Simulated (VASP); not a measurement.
# TiSi11N16 (a cell with a defect) in VASP: a series of runs

The runs below take TiSi11N16 (a cell with a defect) through single point, with PBE.

Everything below comes from runs of VASP 6.6.1. Logs are shortened: lines on timing, memory, paths and dates and some standing lists are left out, and cuts for length are marked.

**1. The cell of the first run**

The cell holds a defect, 28 atoms: a = 7.663 Å, b = 7.663 Å, c = 5.852 Å, α = 90.00°, β = 90.00°, γ = 120.00°.

**2. Single point, PBE, collinear spin**

Input file INCAR:

```
SYSTEM = TiSi11N16
PREC     = Accurate       ! precision mode
ENCUT    = 520            ! plane-wave cutoff, eV
EDIFF    = 1E-6           ! SCF threshold, eV
ISMEAR   = -1             ! smearing method
SIGMA    = 0.01           ! smearing width, eV
LREAL    = .FALSE.        ! projectors in reciprocal space
LASPH    = .TRUE.         ! aspherical terms in the spheres
NELM     = 200            ! most SCF steps
ALGO     = Normal         ! electronic algorithm
ISIF     = 2              ! what is computed and relaxed
LWAVE    = .FALSE.        ! write WAVECAR
LCHARG   = .FALSE.        ! write CHGCAR
ISPIN    = 2              ! spin polarisation
MAGMOM   = 0 0 0 0 0 0 0 0 0 0 0 0.1 0.14 0.02 0.02 0.03 0.02 0.03 0.02 0.1 0.18 0.03 0.01 0.02 0.03 0.01 0.02 0 ! initial moments
LORBIT   = 11             ! projections on sites
NUPDOWN  = 1.0            ! fixed moment
LMAXMIX  = 4              ! l up to which the mixer works
GGA      = PE             ! functional
NELECT   = 135.0        
NBANDS   = 92             ! bands
GGA_COMPAT= .FALSE.
```

Input file KPOINTS:

```
regular mesh
0
G
  1 1 1
  0 0 0
```

Input file POSCAR:

```
TiSi11N16
1.0
    7.6633883346      0.0000000000      0.0000000000
   -3.8316941673      6.6366889768      0.0000000000
    0.0000000000      0.0000000000      5.8522779955
Si N Ti
11 16 1
Direct
    0.2282518523      0.8246065653      0.3711119650
    0.4014850955      0.2289179608      0.1241338028
    0.8219931615      0.5892817054      0.1255003898
    0.1708549797      0.4101603340      0.3677447638
    0.5919383107      0.7645655586      0.3735420437
    0.7643770127      0.1686479971      0.1251743183
    0.2291773476      0.8251236055      0.8749961698
    0.8298451469      0.5955264896      0.6254450990
    0.1711350648      0.4113377405      0.8766717240
    0.5927998064      0.7652244228      0.8740496133
    0.7773585385      0.1689977009      0.6251176783
    0.3328364804      0.6689288974      0.3673356728
    0.6607838733      0.3273383830      0.1278715578
    0.9667215375      0.6696358753      0.3724357069
    0.2973303726      0.9696298897      0.1232847201
    0.6649312089      0.6933269245      0.1237114820
    0.3263265932      0.3090813173      0.3553986795
    0.0230410486      0.3386668230      0.1223259177
    0.7048481667      0.0257896094      0.3751904399
    0.3341136729      0.6697593290      0.8726380580
    0.6879594153      0.3356660973      0.6288452166
    0.9675174156      0.6695926400      0.8782588087
    0.2920221529      0.9580582792      0.6230612103
    0.6603598393      0.6865750314      0.6238876025
    0.3250725902      0.3080361100      0.8925491695
    0.0378474692      0.3286197408      0.6224452981
    0.7052374241      0.0262398677      0.8748878116
    0.4055254602      0.2393887646      0.6236274307
```

Potentials or basis: VASP PAW PBE potentials, release 64 (Si, N, Ti_sv).

Started as:

```console
$ cat potpaw_PBE.64/Si/POTCAR potpaw_PBE.64/N/POTCAR potpaw_PBE.64/Ti_sv/POTCAR > POTCAR
$ mpirun -np 1 vasp_gam > vasp.out
```

OUTCAR:

```text
SYSTEM = TiSi11N16
   PREC = Accurate
   ENCUT = 520
   EDIFF = 1E-6
   ISMEAR = -1
   LREAL = .FALSE.
   LASPH = .TRUE.
   NELM = 200
   ISIF = 2
   ISPIN = 2
   LORBIT = 11
   NUPDOWN = 1.0
   GGA = PE
   NELECT = 135.0

 ion  position               nearest neighbor table
   1  0.228  0.825  0.371-  23 1.72  12 1.74  15 1.74  14 1.75   7 2.90   7 2.95   4 2.98   8 3.04
                             5 3.04   2 3.06   3 3.07
   2  0.401  0.229  0.124-  17 1.70  25 1.70  15 1.73  13 1.74  28 2.92  28 2.93   3 3.02   6 3.04
                             1 3.06   7 3.06   4 3.09   9 3.10
   3  0.822  0.589  0.126-  14 1.74  22 1.74  16 1.74  13 1.75   8 2.93   8 2.93   2 3.02   6 3.03
                             5 3.06   1 3.07  10 3.07   7 3.08
   4  0.171  0.410  0.368-  17 1.72  12 1.74  26 1.74  18 1.74   9 2.87   9 2.98   1 2.98   5 3.00
                            11 3.03   6 3.06   2 3.09
   5  0.592  0.765  0.374-  19 1.74  12 1.74  16 1.75  24 1.76  10 2.92  10 2.93   4 3.00   1 3.04
                             6 3.06   3 3.06  11 3.06   8 3.09
   6  0.764  0.169  0.125-  18 1.74  27 1.75  19 1.75  13 1.75  11 2.93  11 2.93   3 3.03   2 3.04
                             5 3.06   4 3.06  10 3.06   9 3.08
   7  0.229  0.825  0.875-  23 1.72  20 1.74  15 1.74  22 1.75   1 2.90   1 2.95   9 2.97   8 3.03
                            10 3.04   2 3.06   3 3.08
   8  0.830  0.596  0.625-  21 1.73  14 1.74  22 1.74  24 1.76   3 2.93   3 2.93  28 3.02   7 3.03
                             1 3.04  10 3.08  11 3.09   5 3.09
   9  0.171  0.411  0.877-  25 1.72  20 1.73  26 1.74  18 1.74   4 2.87   7 2.97   4 2.98  10 3.01
[... 6 lines left out ...]
  13  0.661  0.327  0.128-   2 1.74   6 1.75   3 1.75
  14  0.967  0.670  0.372-   3 1.74   8 1.74   1 1.75
  15  0.297  0.970  0.123-   2 1.73   1 1.74   7 1.74
  16  0.665  0.693  0.124-   3 1.74  10 1.75   5 1.75
  17  0.326  0.309  0.355-   2 1.70   4 1.72  28 1.86
[... 8 lines left out ...]
  26  0.038  0.329  0.622-   9 1.74   4 1.74  11 1.74
  27  0.705  0.026  0.875-  10 1.74  11 1.74   6 1.75
  28  0.406  0.239  0.624-  17 1.86  25 1.86  23 1.88  21 1.91   2 2.92   2 2.93   8 3.02

  LATTYP: Found a hexagonal cell.
 ALAT       =     7.6633883346
 C/A-ratio  =     0.7636671587

  Lattice vectors:

 A1 = (   7.6633883346,   0.0000000000,   0.0000000000)
 A2 = (  -3.8316941673,   6.6366889768,   0.0000000000)
 A3 = (   0.0000000000,   0.0000000000,   5.8522779955)

Analysis of symmetry for initial positions (statically):
=====================================================================
 Subroutine PRICEL returns:
 Original cell was already a primitive cell.

 Routine SETGRP: Setting up the symmetry group for a
 hexagonal supercell.

 Subroutine GETGRP returns: Found  1 space group operations
 (whereof  1 operations were pure point group operations)
 out of a pool of 24 trial point group operations.

The static configuration has the point symmetry C_1 .

Analysis of symmetry for dynamics (positions and initial velocities):
=====================================================================
 Subroutine PRICEL returns:
 Original cell was already a primitive cell.

 Routine SETGRP: Setting up the symmetry group for a
 hexagonal supercell.

 Subroutine GETGRP returns: Found  1 space group operations
 (whereof  1 operations were pure point group operations)
 out of a pool of 24 trial point group operations.

The dynamic configuration has the point symmetry C_1 .

Analysis of structural, dynamic, and magnetic symmetry:
=====================================================================
 Subroutine PRICEL returns:
 Original cell was already a primitive cell.

 Routine SETGRP: Setting up the symmetry group for a
 hexagonal supercell.

 Subroutine GETGRP returns: Found  1 space group operations
 (whereof  1 operations were pure point group operations)
 out of a pool of 24 trial point group operations.

The overall configuration has the point symmetry C_1 .

 Subroutine INISYM returns: Found  1 space group operations
 (whereof  1 operations are pure point group operations),
 and found     1 'primitive' translations

----------------------------------------------------------------------------------------

                                     Primitive cell

  volume of cell :     297.6441

  direct lattice vectors                    reciprocal lattice vectors
     7.663388335  0.000000000  0.000000000     0.130490581  0.075338772  0.000000000
    -3.831694167  6.636688977  0.000000000     0.000000000  0.150677545  0.000000000
[... 99 lines left out ...]
   dimension x,y,z NGXF=   120 NGYF=  120 NGZF=   96
   ions per type =              11  16   1
   NGX,Y,Z   is equivalent  to a cutoff of  13.02, 13.02, 13.64 a.u.
   NGXF,Y,Z  is equivalent  to a cutoff of  26.03, 26.03, 27.27 a.u.
 SYSTEM =  TiSi11N16
   PREC   = accura    normal or accurate (medium, high low for compatibility)
   ISTART =      0    job   : 0-new  1-cont  2-samecut
   ICHARG =      2    charge: 1-file 2-atom 10-const
   ISPIN  =      2    spin polarized calculation?
   LNONCOLLINEAR =      F non collinear calculations
   LSORBIT =      F    spin-orbit coupling
   LASPH  =      T    aspherical Exc in radial PAW
   ENCUT  =  520.0 eV  38.22 Ry    6.18 a.u.  14.25 14.25 10.88*2*pi/ulx,y,z
   NELM   =    200;   NELMIN=  2; NELMDL= -5     # of ELM steps
   EDIFF  = 0.1E-05   stopping-criterion for ELM
   LREAL  =      F    real-space projection
   EDIFFG = 0.1E-04   stopping-criterion for IOM
   NSW    =      0    number of steps for IOM
   IBRION =     -1    ionic relax: 0-MD 1-quasi-New 2-CG
   NFREE  =      0    steps in history (QN), initial steepest desc. (CG)
   ISIF   =      2    stress and relaxation
   ISYM   =      2    0-nonsym 1-usesym 2-fastsym
   POTIM  = 0.5000    time-step for ionic-motion
   TEBEG  =    0.0;   TEEND  =   0.0 temperature during run
   PSTRESS=    0.0 pullay stress
   NELECT =     135.0000    total number of electrons
   NUPDOWN=       1.0000    fix difference up-down
   EMIN   =  10.00;   EMAX   =-10.00  energy-range for DOS
   EFERMI =   0.00;   METHOD = LEGACY
   ISMEAR =    -1;   SIGMA  =   0.01  broadening in eV -4-tet -1-fermi 0-gaus
   EFERMI_NEDOS =   21; number of points for ismear=-14 and -15
   IALGO  =     38    algorithm
   IMIX   =      4    mixing-type and parameters
     AMIX     =   0.40;   BMIX     =  1.00
     AMIX_MAG =   1.60;   BMIX_MAG =  1.00
  volume/ion in A,a.u.               =      10.63        71.74
  Fermi-wavevector in a.u.,A,eV,Ry     =   1.257825  2.376945 21.526112  1.582125
  Thomas-Fermi vector in A             =   2.391465
   LORBIT       =     11    0 simple, 1 ext, 2 COOP (PROOUT), +10 PAW based schemes
   GGA     = PE    functional components
   LHFCALC =     F    Hartree Fock is set to
   AEXX    =    0.0000 exact exchange contribution
   IVDW    =     0    specifies the selected vdW correction
   LEPSILON=     F    determine dielectric tensor
   LRPA    =     F    only Hartree local field effects (RPA)
 spin polarized calculation
  energy-cutoff  :      520.00
  volume of cell :      297.64
 maximum number of plane-waves:      3980
 NGX is ok and might be reduce to    60
   NGX = 29   NGY = 29   NGZ = 21

 number of electron     134.9999996 magnetization       1.0000006

 Free energy of the ion-electron system (eV)
  ---------------------------------------------------
  ext. energy  EPLUGINS =         0.00000000
  ---------------------------------------------------
  free energy    TOTEN  =      -233.97530864 eV

  energy without entropy =     -233.96372802  energy(sigma->0) =     -233.96951833

 E-fermi :   6.3206     XC(G=0): -10.7003

 val. band max:        6.3104478614   @ k =   0.0000   0.0000   0.0000
 cond. band min:       6.3307700648   @ k =   0.0000   0.0000   0.0000
 fundamental gap:      0.0203222035
 Fermi energy:         6.6116323581

 spin component 1

 k-point     1 :       0.0000    0.0000    0.0000
  band No.  band energies     occupation
      1     -49.6795      1.00000
      2     -26.0897      1.00000
      3     -26.0574      1.00000
      4     -25.9977      1.00000
      5     -11.4223      1.00000
      6     -10.0456      1.00000
[... 71 lines left out ...]
     78      11.5356      0.00000
     79      11.8022      0.00000
 Fermi energy:         6.3206089935

 spin component 2

 k-point     1 :       0.0000    0.0000    0.0000
  band No.  band energies     occupation
      1     -49.6842      1.00000
      2     -26.0973      1.00000
      3     -26.0592      1.00000
      4     -26.0009      1.00000
      5     -11.3665      1.00000
      6     -10.0180      1.00000
[... 71 lines left out ...]
     78      11.5434      0.00000
     79      11.8124      0.00000
 [bands above 79 left out]

------------------------ aborting loop because EDIFF is reached ----------------------------------------

  FORCE on cell =-STRESS in cart. coord.  units (eV):
  Direction    XX          YY          ZZ          XY          YZ          ZX
  --------------------------------------------------------------------------------------
  -------------------------------------------------------------------------------------
  Total       -3.5434405     -6.9520751     12.0818068     -0.0406226      0.1545652      0.1576835
  in kB      -19.0738552    -37.4220686     65.0347123     -0.2186660      0.8320034      0.8487888
  external PRESSURE =       2.8462628 kB  Pullay stress =       0.0000000 kB

 VOLUME and BASIS-vectors are now :
 -----------------------------------------------------------------------------
  energy-cutoff  :      520.00
  volume of cell :      297.64
      direct lattice vectors                 reciprocal lattice vectors
     7.663388335  0.000000000  0.000000000     0.130490581  0.075338772  0.000000000
    -3.831694167  6.636688977  0.000000000     0.000000000  0.150677545  0.000000000
     0.000000000  0.000000000  5.852277995     0.000000000  0.000000000  0.170873633

 POSITION                                       TOTAL-FORCE (eV/Angst)
 -----------------------------------------------------------------------------------
     -1.41046      5.47266      2.17185        -0.326214      0.200705      0.101615
      2.19959      1.51926      0.72647        -0.199877     -0.124628     -0.015187
      4.04131      3.91088      0.73446         0.058105      0.720238     -0.033599
     -0.26228      2.72211      2.15214        -0.551998     -0.214761      0.107110
      1.60667      5.07418      2.18607         0.679091     -0.228225     -0.151505
      5.21151      1.11926      0.73255         0.514219     -0.249898     -0.036490
[... 20 lines left out ...]
      5.30397      0.17415      5.12009        -0.102664      0.540580     -0.020973
      2.19043      1.58875      3.64964        -0.942259      0.451201      0.081683
 -----------------------------------------------------------------------------------
    total drift:                               -0.000358      0.000329     -0.000483

  FREE ENERGIE OF THE ION-ELECTRON SYSTEM (eV)
  ---------------------------------------------------
  free  energy   TOTEN  =      -233.9753086375 eV

  energy  without entropy=     -233.9637280219  energy(sigma->0) =     -233.96951833

 total charge

# of ion       s       p       d       tot
------------------------------------------
    1        0.661   0.969   0.000   1.630
    2        0.680   1.004   0.000   1.684
    3        0.661   0.954   0.000   1.615
    4        0.663   0.976   0.000   1.640
    5        0.659   0.952   0.000   1.611
    6        0.659   0.948   0.000   1.607
[... 20 lines left out ...]
   27        1.201   2.738   0.000   3.939
   28        2.279   6.274   2.073  10.625
--------------------------------------------------
tot         29.022  60.362   2.073  91.457

 magnetization (x)

# of ion       s       p       d       tot
------------------------------------------
    1       -0.001  -0.001   0.000  -0.002
    2       -0.001  -0.001   0.000  -0.002
    3       -0.001  -0.002   0.000  -0.003
    4       -0.001  -0.001   0.000  -0.002
    5       -0.001  -0.002   0.000  -0.002
    6       -0.001  -0.002   0.000  -0.003
[... 20 lines left out ...]
   27        0.000   0.015   0.000   0.015
   28       -0.001   0.001  -0.005  -0.005
--------------------------------------------------
tot          0.012   0.691  -0.005   0.697
```

Wall time 2.6 min (1 thread of Intel Xeon (Emerald Rapids), shared host); peak memory 0.54 GiB.

What came out:

```yaml
Free_energy: -233.9753 eV
Largest_force: 1.048 eV/Å
Net_moment: 1.00 μB per cell
Site_moments: Si -0.00; N +0.09, +0.13, +0.02, +0.03, +0.01, +0.17 (each value once); Ti -0.01 μB
Valence_electrons_inside_the_program's_atomic_spheres: Si 1.63, 1.68, 1.61, 1.64, 1.62 (each value once); N 3.94, 3.92, 3.95, 3.93, 3.90 (each value once); Ti 10.62
```

Forces on the atoms (eV/Å):
```
Si  -0.326  0.201  0.102
Si  -0.200 -0.125 -0.015
Si   0.058  0.720 -0.034
Si  -0.552 -0.215  0.107
Si   0.679 -0.228 -0.152
Si   0.514 -0.250 -0.036
Si  -0.361  0.205 -0.017
Si   0.260  0.440  0.002
Si  -0.491 -0.340 -0.029
Si   0.708 -0.240  0.142
Si   0.380 -0.149 -0.022
N   -0.062 -0.082  0.168
N   -0.037 -0.112 -0.050
N   -0.189 -0.163  0.155
N    0.218 -0.504 -0.035
N   -0.334  0.380 -0.003
N    0.276 -0.431  0.258
N    0.047  0.169  0.039
N   -0.119  0.589 -0.026
N   -0.162 -0.115  0.077
N    0.360  0.202 -0.030
N   -0.243 -0.189 -0.260
N    0.114 -0.790 -0.020
N   -0.387  0.258 -0.001
N    0.388 -0.375 -0.378
N    0.507  0.154 -0.001
N   -0.103  0.541 -0.021
Ti  -0.942  0.451  0.082
```

Caveat: the k points lie up to 1.07 Å⁻¹ apart, too coarse for converged energies, forces and pressures; the cell carries a net charge on a neutralising background, which shifts energy and pressure; the cell is charged against a uniform background, so pressure and absolute levels hang on convention; the total moment is fixed, so each spin has its own Fermi level and the state may be an excited one.

**3. Single point, PBE**

Input file INCAR:

```
ALGO = Normal
EDIFF = 1E-6
ENCUT = 520
GGA = PE
GGA_COMPAT = F
ISIF = 2
ISMEAR = 0
LASPH = T
LCHARG = F
LREAL = F
LWAVE = F
NBANDS = 88
NELM = 120
PREC = Accurate
SIGMA = 0.01
```

Input file KPOINTS:

```
Automatic mesh
0
Gamma
  1 1 1
  0.25 0.25 0.25
```

Input file POSCAR:

```
TiSi11N16
1.0
    7.6633883300      0.0000000000      0.0000000000
   -3.8316941700      6.6366889800      0.0000000000
    0.0000000000      0.0000000000      5.8522780000
Si N Ti
11 16 1
Direct
    0.2321879288      0.8244791790      0.3729352172
    0.4047717832      0.2315304283      0.1258976745
    0.8245762132      0.5917856824      0.1263982035
    0.1716632068      0.4106203669      0.3697173797
    0.5939442075      0.7662393221      0.3737189240
    0.7642650463      0.1720119786      0.1258176142
    0.2326289022      0.8247457984      0.8773568378
    0.8322259695      0.5969490572      0.6266763138
    0.1720731525      0.4105721212      0.8791048741
    0.5941044357      0.7661769935      0.8750388045
    0.7759486755      0.1725853790      0.6258141129
    0.3349634605      0.6684021345      0.3703551070
    0.6634963553      0.3312785409      0.1289851627
    0.9706131158      0.6724047670      0.3737007104
    0.3025587913      0.9711058291      0.1254030650
    0.6704421072      0.6987371189      0.1245137175
    0.3238624186      0.3060598745      0.3569691270
    0.0234243505      0.3379496957      0.1241492444
    0.7038790612      0.0279614315      0.3757539884
    0.3352470796      0.6683171403      0.8750382765
    0.6880548295      0.3387844874      0.6304500846
    0.9711361301      0.6727272568      0.8794508281
    0.2957189925      0.9586856492      0.6252263618
    0.6660192291      0.6922509323      0.6244575915
    0.3244482980      0.3062616434      0.8945360255
    0.0372357438      0.3291634520      0.6244635225
    0.7037012002      0.0278559537      0.8751729047
    0.4077176811      0.2405673783      0.6255452324
```

Potentials or basis: VASP PAW PBE potentials, release 64 (Si, N, Ti_sv).

Started as:

```console
$ cat potpaw_PBE.64/Si/POTCAR potpaw_PBE.64/N/POTCAR potpaw_PBE.64/Ti_sv/POTCAR > POTCAR
$ mpirun -np 1 vasp_std > vasp.out
```

It took 4.8 min on 1 thread of Intel Xeon 8481C, shared host; peak memory 0.48 GiB.

Results (log left out):

| Property | Result |
| --- | --- |
| Free energy | -231.3952 eV |
| Pressure | 5.6 GPa |
| Largest force | 0.172 eV/Å |
| Band gap on the k mesh | 3.18 eV |

Forces in eV/Å, atoms in the order of the input:
```
Si  -0.076 -0.056  0.026
Si  -0.049  0.109  0.019
Si   0.024 -0.027 -0.004
Si   0.019 -0.010 -0.013
Si   0.030 -0.102  0.009
Si   0.092  0.131 -0.064
Si  -0.063 -0.088  0.023
Si   0.054 -0.011 -0.009
Si  -0.016  0.003 -0.002
Si   0.018 -0.082  0.027
Si   0.087  0.060  0.003
N   -0.020  0.020  0.043
N    0.063 -0.008 -0.061
N    0.104  0.064  0.023
N    0.025 -0.101 -0.021
N   -0.046  0.000  0.033
N    0.030  0.009 -0.146
N   -0.110 -0.095  0.054
N   -0.025  0.093  0.035
N   -0.054  0.031  0.086
N    0.026  0.027 -0.117
N    0.062  0.065 -0.103
N   -0.039 -0.069 -0.021
N   -0.031  0.012  0.031
N    0.034 -0.009  0.060
N   -0.065 -0.104  0.030
N   -0.012  0.075  0.024
Ti  -0.062  0.060  0.035
```

Stress tensor (GPa, compression positive):
```
 6.22 -0.34  0.00
-0.34  4.61 -0.06
 0.00 -0.06  6.08
```

Levels at points of the mesh, in eV from the valence-band top:
```
           k point  band 65  band 66  band 67  band 68  band 69  band 70  band 71  band 72
(0.25, 0.25, 0.25)    -0.52    -0.35    -0.19    -0.01     3.18     3.61     4.13     4.43
```
